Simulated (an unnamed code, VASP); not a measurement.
# Cross-check of BaBrF between VASP and the unnamed code, part 2 of 2

One calculation is typed for both programs; each brings its own data sets and cutoff. How far apart do they land? The cell is taken from a series of VASP runs on this material, whose earlier steps may have relaxed, scaled or displaced it; both programs get it as it stands.

VASP 6.6.1 and the unnamed code.

So far. Step 2 (VASP: band structure, HSE06): The k-mesh is coarse for exact exchange; levels may shift by about 0.1 eV on a finer one. Harder data sets than Ba_sv exist (the GW ones), and pressures, volumes and forces can shift noticeably with them.

### 3. The unnamed code: band structure, HSE06

Level of this step: the unnamed code beside VASP: Kohn-Sham DFT, plane waves, HSE06 (unnamed code).

The unnamed code runs on its default PAW (the set named soft_2) files.

The same cell, functional, mesh and smearing now go to the unnamed code, which takes its cutoff from its data sets.

File input.yaml:

```yaml
crystal:
  lattice:
    - [4.508, 0.0, 0.0]
    - [0.0, 4.508, 0.0]
    - [0.0, 0.0, 7.441]
  atoms:
    - { symbol: Ba, position: [0.0, 0.5, 0.8089] }
    - { symbol: Ba, position: [0.5, 0.0, 0.1911] }
    - { symbol: Br, position: [0.0, 0.5, 0.3503] }
    - { symbol: Br, position: [0.5, 0.0, 0.6497] }
    - { symbol: F, position: [0.5, 0.5, 0.0] }
    - { symbol: F, position: [0.0, 0.0, 0.0] }
hamiltonian:
  xc: { exchange: pbe, correlation: pbe, exx: { coeff: 0.25, omega: 0.2 } }
  pseudopotentials: { kind: paw }
kpoints:
  mp_grid: { grid: [3, 3, 2] }
  band_path:
    path:
      - [0.0, 0.0, 0.0]
      - [0.0, 0.42857, 0.0]
      - [0.28571, 0.5, 0.0]
      - [0.28571, 0.28571, 0.0]
      - [0.0, 0.0, 0.07143]
      - [0.0, 0.0, 0.5]
      - [0.0, 0.42857, 0.5]
      - [0.35714, 0.5, 0.5]
      - [0.28571, 0.28571, 0.5]
      - [0.0, 0.5, 0.14286]
      - [0.5, 0.5, 0.0]
      - [0.5, 0.5, 0.5]
    npoints: 1
scf:
  occupations: { method: gaussian, width: 0.03 }
  n_extra_bands: 9
output:
  forces: true
  stress: true
  eigenvalues: true
```

Command:

```
$ dft run input.yaml --threads 4 --pin off --max-ram 9216MiB --backend cpu --events-out ev --progress --plain --runs-dir out
```

Numbers of over 12 decimals in the logs are rounded to 6 here.

Output:

```text
Warning: output.stress: scf.convergence.dr2_threshold = 1e-7 eV (the SCF's general default) is looser than the 6e-10 eV advised for a printed stress (1e-10 eV for each atom of the cell: 6). What an SCF threshold leaves in a stress goes as its square root, and in the free energy as the threshold itself, and one threshold admits the most on a small cell: [figures from the program's tests cut] Set scf.convergence.dr2_threshold to 6e-10 eV or tighter. The threshold is an SCF's pass mark: one that does not reach it within its budget of iterations ends unconverged, or closes short of it on a stop that the run arms, and scf.convergence.dr2_threshold's page says what that costs each kind of run
Warning: output.stress: scf.exx.energy_threshold = 1e-6 eV is looser than the 6e-8 eV advised for a stress under a hybrid functional (1e-8 eV for each atom of the cell: 6). Every SCF of the exchange loop can meet its threshold on dr2 while the loop round them stops early: no threshold on dr2 bounds what that leaves in the stress. Set scf.exx.energy_threshold to 6e-8 eV or tighter. The threshold is the loop's pass mark: a loop that does not reach it within its budget of cycles ends unconverged, and scf.exx.energy_threshold's page has the law
scf.n_extra_bands = 9 over 24 filled bands (N_el = 48.0): the run solves 33 bands
Engine: dft, aarch64-unknown-linux-gnu
Pseudopotentials: kind: paw
Pseudopotential: Ba, paw, valence charge 10, recommended cutoff 420 eV (normal), Ba.paw
Pseudopotential: Br, paw, valence charge 7, recommended cutoff 420 eV (normal), Br.paw
Pseudopotential: F, paw, valence charge 7, recommended cutoff 420 eV (normal), F.paw
Functional definition: unnamed
  parameter a_1 = 0.25
  parameter omega_1 = 0.2/angstrom
  exchange = pbe_x + (-a_1)*pbe_x_sr(omega_1) + a_1*exact_x_sr(omega_1)
  correlation = pbe_c
Crystal: 6 atoms, lattice volume = 151.216 Å³
Basis set: ecut = 420 eV, 2977 PW (Γ), exchange–correlation on 64×64×100 points (8 copies of the dense FFT grid, shifted against one another)
Bands: 33, of which v1, the nominal top of the filled ones, is band 24 counted from 1 (23 counted from 0)
Symmetry: 16 space group operations
Space group: P4/nmm (ITA 129), of the structure as read, at distance tolerance 5.3e-5 Å
k-points: 6 of 18
Non-local potential: Ba, projectors of the file, l = 0: 3, l = 1: 2, l = 2: 2, l = 3: 2
Non-local potential: Br, projectors of the file, l = 0: 2, l = 1: 2, l = 2: 2
Non-local potential: F, projectors of the file, l = 0: 2, l = 1: 2, l = 2: 1
PAW form: soft (Blöchl's): semilocal exchange-correlation on the pseudo side does not see the compensation charge
PAW frozen core: Ba, regenerated for the run's functional, and the local potential with it (the file was generated under x = pbe(κ = 0.804, μ = 0.219515), c = pbe(β = 0.066725))
PAW frozen core: Br, regenerated for the run's functional, and the local potential with it (the file was generated under x = pbe(κ = 0.804, μ = 0.219515), c = pbe(β = 0.066725))
PAW frozen core: F, regenerated for the run's functional, and the local potential with it (the file was generated under x = pbe(κ = 0.804, μ = 0.219515), c = pbe(β = 0.066725))
PAW one-centre angular grid: Ba, 194 points (default); XC on 64 Gauss nodes
PAW one-centre angular grid: Br, 110 points (default); XC on 64 Gauss nodes
PAW one-centre angular grid: F, 110 points (default); XC on 64 Gauss nodes
Initial density: superposition of atomic densities (neutral atoms: chi_scale 0, normalization atom), corrected by the library's trained network
Initial wavefunctions: pseudopotential atomic-orbital guess
Functional: x = pbe(κ = 0.804, μ = 0.219515), c = pbe(β = 0.066725), warm-up for x = pbe(κ = 0.804, μ = 0.219515) + 0.25 (exact − pbe) at short range (hse, ω = 0.2 Å⁻¹), c = pbe(β = 0.066725)
SCF iter   1: F=—  HF=-19095.312122 eV  |F-HF|=—  |Δ(HF+E_count)|=         —  Δρ=1.12e-3  dr2=1.92e-3  ethr=1.77e-3  ⟨swp⟩=2.7  Hψ=1617  notcnv=0
preconditioner: auto → none  [insulator: Δε(μ)=4.829 eV  Ē_g=12.387 eV  σ=0.030 eV  W_gap=1.00  n_scr=36 (ndim 8)  ℏωp=19.1 eV  f_vac=0.003  D(μ)=0.00/eV (n_scr^D=0)]
iter 2 solved again at ethr=3.16e-7 eV; its pass at ethr=4.00e-6 eV (dr2=1.52e-4 eV) is discarded
SCF iter   2: F=-19095.312953 eV  HF=-19095.312674 eV  |F-HF|=2.79e-4  |Δ(HF+E_count)|=   5.52e-4  Δρ=3.71e-4  dr2=1.51e-4  ethr=3.16e-7  ⟨swp⟩=3.8  Hψ=1027  notcnv=0  defer=2
SCF 1 stopped early in 2 iterations: F = -19095.312953 eV  dr2 = 1.51e-4
  greatest PAW one-centre occupation: 0.955 electrons in one spin orbital (limit 2), on the Ba atom at site 1 (counted from 0), in its partial waves of l = 0
Initial density: handed on by an earlier stage of this run
Initial wavefunctions: those handed on with the density
Functional: x = pbe(κ = 0.804, μ = 0.219515) + 0.25 (exact − pbe) at short range (hse, ω = 0.2 Å⁻¹), c = pbe(β = 0.066725)
Exchange kernel: α = 0.2500, screened, ω = 0.2000 Å⁻¹, Wigner–Seitz truncation, v(0) = 1088.9996 eV·Å³, q-mesh 3×3×2, nearest image of the exchange supercell L = 13.52 Å, pair-density grid 24×24×36, without the augmentation charges, whose exchange is taken in its separable form by FFT convolution over the k-point mesh (sized by the pseudopotential files, 30×30×50 at the most), smooth part of the exact exchange by density-matrix convolution
Frozen-core exchange: fock
SCF iter   1: F=—  HF=-19108.899531 eV  |F-HF|=—  |Δ(HF+E_count)|=         —  Δρ=6.15e-3  dr2=7.43e-2  ethr=3.14e-6  ⟨swp⟩=11.3  Hψ=1183  notcnv=0
preconditioner: auto → none  [insulator: Δε(μ)=6.124 eV  Ē_g=14.345 eV  σ=0.030 eV  W_gap=1.00  n_scr=36 (ndim 8)  ℏωp=19.1 eV  f_vac=0.003  D(μ)=0.00/eV (n_scr^D=0)]
SCF iter   2: F=—  HF=-19108.878219 eV  |F-HF|=—  |Δ(HF+E_count)|=   2.13e-2  Δρ=4.57e-3  dr2=1.26e-2  ethr=3.14e-6  ⟨swp⟩=5.5  Hψ=777  notcnv=0
SCF iter   3: F=—  HF=-19108.885630 eV  |F-HF|=—  |Δ(HF+E_count)|=   7.41e-3  Δρ=1.57e-3  dr2=2.65e-3  ethr=3.14e-6  ⟨swp⟩=5.0  Hψ=681  notcnv=0
SCF iter   4: F=—  HF=-19108.884774 eV  |F-HF|=—  |Δ(HF+E_count)|=   8.56e-4  Δρ=6.46e-4  dr2=5.12e-4  ethr=3.14e-6  ⟨swp⟩=2.7  Hψ=347  notcnv=0
SCF iter   5: F=—  HF=-19108.884669 eV  |F-HF|=—  |Δ(HF+E_count)|=   1.04e-4  Δρ=1.07e-4  dr2=7.32e-5  ethr=8.33e-7  ⟨swp⟩=4.0  Hψ=414  notcnv=0
SCF iter   6: F=—  HF=-19108.885366 eV  |F-HF|=—  |Δ(HF+E_count)|=   6.97e-4  Δρ=4.78e-4  dr2=2.28e-4  ethr=2.44e-8  ⟨swp⟩=5.8  Hψ=757  notcnv=0
SCF iter   7: F=-19108.885292 eV  HF=-19108.885295 eV  |F-HF|=3.04e-6  |Δ(HF+E_count)|=   7.15e-5  Δρ=4.00e-5  dr2=3.22e-6  ethr=2.44e-8  ⟨swp⟩=5.0  Hψ=541  notcnv=0
SCF 2 stopped early in 7 iterations: F = -19108.885292 eV  dr2 = 3.22e-6
  Residual-converged pass: ⟨swp⟩=4.3  Hψ=596  notcnv=0  max |occ|·‖R‖ = 5.9e-6 eV (tolerance 6.7e-6 eV)  dr2=3.23e-6  dr2_onsite=1.39e-7  max |Δocc| = 0.0e0
hybrid outer 1: dexx = +1.317e-2 eV, tail = 3.71e-5 eV
Exchange kernel: α = 0.2500, screened, ω = 0.2000 Å⁻¹, Wigner–Seitz truncation, v(0) = 1088.9996 eV·Å³, q-mesh 3×3×2, nearest image of the exchange supercell L = 13.52 Å, pair-density grid 24×24×36, without the augmentation charges, whose exchange is taken in its separable form by FFT convolution over the k-point mesh (sized by the pseudopotential files, 30×30×50 at the most), smooth part of the exact exchange by density-matrix convolution
Frozen-core exchange: fock
SCF iter   1: F=—  HF=-19108.885769 eV  |F-HF|=—  |Δ(HF+E_count)|=         —  Δρ=5.74e-5  dr2=3.92e-6  ethr=3.87e-7  ⟨swp⟩=7.3  Hψ=557  notcnv=0
preconditioner: auto → none  [insulator: Δε(μ)=6.087 eV  Ē_g=14.274 eV  σ=0.030 eV  W_gap=1.00  n_scr=36 (ndim 8)  ℏωp=19.1 eV  f_vac=0.005  D(μ)=0.00/eV (n_scr^D=0)]
SCF iter   2: F=—  HF=-19108.885768 eV  |F-HF|=—  |Δ(HF+E_count)|=   4.68e-7  Δρ=1.86e-5  dr2=3.08e-7  ethr=7.59e-9  ⟨swp⟩=4.5  Hψ=469  notcnv=0
SCF iter   3: F=—  HF=-19108.885768 eV  |F-HF|=—  |Δ(HF+E_count)|=   1.97e-7  Δρ=5.26e-6  dr2=3.79e-8  ethr=5.89e-10  ⟨swp⟩=5.0  Hψ=556  notcnv=0  defer=1
SCF iter   4: F=—  HF=-19108.885768 eV  |F-HF|=—  |Δ(HF+E_count)|=   3.89e-9  Δρ=3.95e-6  dr2=2.10e-8  ethr=6.87e-11  ⟨swp⟩=5.0  Hψ=502  notcnv=0
SCF iter   5: F=—  HF=-19108.885768 eV  |F-HF|=—  |Δ(HF+E_count)|=   5.23e-9  Δρ=9.58e-7  dr2=2.19e-9  ethr=3.36e-11  ⟨swp⟩=3.3  Hψ=410  notcnv=0
SCF iter   6: F=-19108.885768 eV  HF=-19108.885768 eV  |F-HF|=4.14e-9  |Δ(HF+E_count)|=   1.43e-8  Δρ=2.15e-6  dr2=4.39e-9  ethr=2.07e-12  ⟨swp⟩=5.3  Hψ=657  notcnv=0  defer=1
SCF 3 converged in 6 iterations: F = -19108.885768 eV  dr2 = 4.39e-9
  Residual-converged pass: ⟨swp⟩=3.2  Hψ=378  notcnv=0  max |occ|·‖R‖ = 7.1e-7 eV (tolerance 7.7e-7 eV)  dr2=4.38e-9  dr2_onsite=3.29e-10  max |Δocc| = 0.0e0
hybrid outer 2: dexx = +4.385e-7 eV, tail = 1.89e-8 eV, Δε = 1.99e-3 eV (about 5.13e-5 eV left of the loop's levels), ΔF = 1.31e-3 eV/Å (tail 4.39e-4)
NSCF: frozen V_eff on 12 k-points
hybrid SCF converged: 2 outer / 13 inner (+2 warm-up), last move |dexx| = 4.39e-7 eV, tail = 1.89e-8 eV
Stability not checked: this state was not tested for a lower state beside it, because the functional holds exact exchange (a hybrid, or Hartree-Fock), whose exchange loop this test does not read (fock_operator; see scf.lower_state_search)
Free energy (F): -19108.885769 eV
Frozen-core exchange: fock
Harris-Foulkes:  -19108.885769 eV  (|F-HF|=4.14e-9)
Internal energy: -19108.885769 eV  (E = F + TS)
E sigma→0 (E₀):  -19108.885769 eV
Fermi energy:    7.051665 eV
--- Per-component energies (eV) ---
  E_band       = -238.561153
  E_kinetic    = 1024.267133
  E_local      = -2541.624709  (includes V_loc(G=0)·N_el)
  E_nonlocal   = 396.893218
  E_hartree    = 939.446605
  E_xc         = -817.270280
  E_vxc        = -550.619077  (∫ρ·V_xc dr)
  E_exx        = -118.962766  (= α·E_x^exact, valence–valence)
  E_paw        = -15452.418128  (= ΣΔE_a)
  E_vpaw       = -208.452482  (= ΣTr[D̂ρ^β])
  E_aug_tail   = 0.004109  (compensation charges beyond the density's cutoff)
  E_ewald      = -2538.137498
  E_core_change = -1.083452  (= ΣΔE_core)
  E_smearing   = -0.000000  (= −TS)
  E_closure    = -0.000000  (closes the sum)
  Σ components = -19108.885769   (vs F -19108.885769, Δ=0.00e0)
--- Forces (eV/Å), atoms counted from 1 ---
  atom   1  Ba    -0.00000000     0.00000000    -0.00399431
  atom   2  Ba     0.00000000     0.00000000     0.00399431
  atom   3  Br    -0.00000000     0.00000000     0.02322509
  atom   4  Br     0.00000000     0.00000000    -0.02322509
  atom   5  F     -0.00000000     0.00000000     0.00000000
  atom   6  F      0.00000000     0.00000000    -0.00000000
  max |Σ_I F_I| component: 0.00e0 eV/Å
--- Stress (GPa, compression-positive) ---
        0.697545       0.000000       0.000000
        0.000000       0.697545       0.000000
        0.000000       0.000000       0.878102
  P = ⅓ Tr σ = 0.7577 GPa (7.577 kbar)
--- Band table (eV; the first three rows and the last of 6) ---
  k-point 0: bands = [... 20 lower, 3.1617, 3.9290, 4.0081, 4.0081, 10.0951, 10.7334, 11.4521, 11.7624, ... 5 higher]
  k-point 1: bands = [... 20 lower, 3.2428, 3.4533, 3.9540, 3.9540, 10.7753, 10.7998, 11.6835, 12.0425, ... 5 higher]
  k-point 2: bands = [... 20 lower, 3.1578, 3.4813, 3.5727, 3.8347, 11.4017, 11.4801, 11.6166, 11.9127, ... 5 higher]
  k-point 5: bands = [... 20 lower, 3.2060, 3.3658, 3.5969, 3.7450, 11.9721, 12.0534, 12.6597, 12.9113, ... 5 higher]
```

Elapsed: 55 s, on 4 threads of Arm Neoverse V1, shared host; peak memory 1.2 GiB.

In the SCF lines HF is the Harris–Foulkes energy and dr2 the Hartree energy of the density residual, in eV; the loop may stop once dr2 is under the threshold and the program's other checks hold. Hψ counts applications of the Hamiltonian.

### 4. Differences

Known differences besides the potentials themselves: exact exchange at q = 0 is treated differently, which shows on coarse meshes; VASP keeps PBE cores, the unnamed code makes them for the functional; the cutoff is 420 eV in the unnamed code and 460 eV in VASP; VASP takes a coarser grid for exact exchange (PRECFOCK = Fast). Total energies have different zeros and are not compared.

The two programs side by side:

```csv
quantity,unnamed code,VASP,difference
gap over the path points (eV),6.087,6.108,-0.021
```

Forces (eV/Å; atoms numbered as in POSCAR):

```
atom       unnamed x, y, z          VASP x, y, z
 Ba1  0.000, 0.000, -0.004  0.000, 0.000, -0.106
 Ba2   0.000, 0.000, 0.004   0.000, 0.000, 0.106
 Br3   0.000, 0.000, 0.023   0.000, 0.000, 0.034
 Br4  0.000, 0.000, -0.023  0.000, 0.000, -0.034
  F5   0.000, 0.000, 0.000   0.000, 0.000, 0.000
  F6   0.000, 0.000, 0.000   0.000, 0.000, 0.000
```

Levels at points of the path, from each program's valence-band top (eV; 4 filled, then empty):

```
k (reciprocal lattice)                                 unnamed                                    VASP
     0.000 0.000 0.000    -0.85 -0.08 0.00 0.00 6.09 6.72 7.44    -0.85 -0.08 0.00 0.00 6.11 6.70 7.42
     0.000 0.429 0.000  -0.79 -0.60 -0.43 -0.26 7.24 7.27 7.68  -0.79 -0.60 -0.43 -0.25 7.23 7.26 7.67
     0.286 0.500 0.000  -0.60 -0.60 -0.33 -0.33 7.53 7.53 7.83  -0.60 -0.60 -0.33 -0.33 7.51 7.51 7.83
     0.286 0.286 0.000  -0.75 -0.57 -0.30 -0.20 7.45 7.58 7.65  -0.75 -0.57 -0.29 -0.20 7.43 7.56 7.63
     0.000 0.000 0.071    -0.84 -0.10 0.00 0.00 6.10 6.76 7.49    -0.84 -0.10 0.00 0.00 6.12 6.74 7.46
     0.000 0.000 0.500  -0.77 -0.56 -0.05 -0.05 6.77 6.79 7.67  -0.77 -0.56 -0.05 -0.05 6.78 6.88 7.67
     0.000 0.429 0.500  -0.73 -0.60 -0.36 -0.26 7.41 7.49 8.47  -0.73 -0.60 -0.35 -0.25 7.41 7.48 8.48
     0.357 0.500 0.500  -0.67 -0.67 -0.37 -0.37 8.08 8.08 8.73  -0.67 -0.67 -0.37 -0.37 8.07 8.07 8.74
     0.286 0.286 0.500  -0.95 -0.58 -0.34 -0.23 7.96 8.00 8.69  -0.96 -0.58 -0.34 -0.24 7.95 7.98 8.77
     0.000 0.500 0.143  -0.70 -0.70 -0.34 -0.34 7.25 7.25 7.89  -0.70 -0.70 -0.33 -0.33 7.23 7.23 7.89
```

The forces differ by 34 meV/Å r.m.s., where the r.m.s. force is 0.008 eV/Å in the unnamed code and 0.037 eV/Å in VASP: the cell lies near the minimum of the unnamed code, so a percentage would say little (all taken over all components). Among the levels compared at these points, filled levels agree within 10 meV and empty ones within 83 meV.

### 5. What the set-up changes

Further runs change the set-up of one program: the unnamed code's method, potentials or start, or VASP's data sets, cutoff or form of LDA. The table gives the unnamed code less VASP for each quantity, since a change that brings one quantity closer may part another.

| run | r.m.s. force difference (meV/Å) | gap over the path points (eV) |
| --- | --- | --- |
| as above | 34 | -0.021 |
| cores kept as stored | 33 | -0.011 |

### 6. Summary of results

| Item | Value |
| --- | --- |
| r.m.s. force difference (band structure, HSE06) | 34 meV/Å |

The r.m.s. force difference is 34 meV/Å (band structure, HSE06), beyond the 12 meV/Å picked in this series as the mark of a large difference. Band structure, HSE06, cores kept as stored: the difference in gap over the path points goes from -0.021 to -0.011 eV. 2 further runs of this series are not shown here. Such differences can come from data sets, numerical settings and the points named under the comparisons, not from the functional's error against experiment.

[Lines on the potential files, build, host, timing and source positions are cut from VASP's logs without a mark.]

[Logs are printed without paths, hosts, clocks, repeated set-up lines and the standing remarks that a program may print on its own settings, such as how far it seeks lower states.]

[Hosts, paths, dates, database ids (printed as entryN), source tags and the programs' standing remarks are cut or masked in the printed files.]
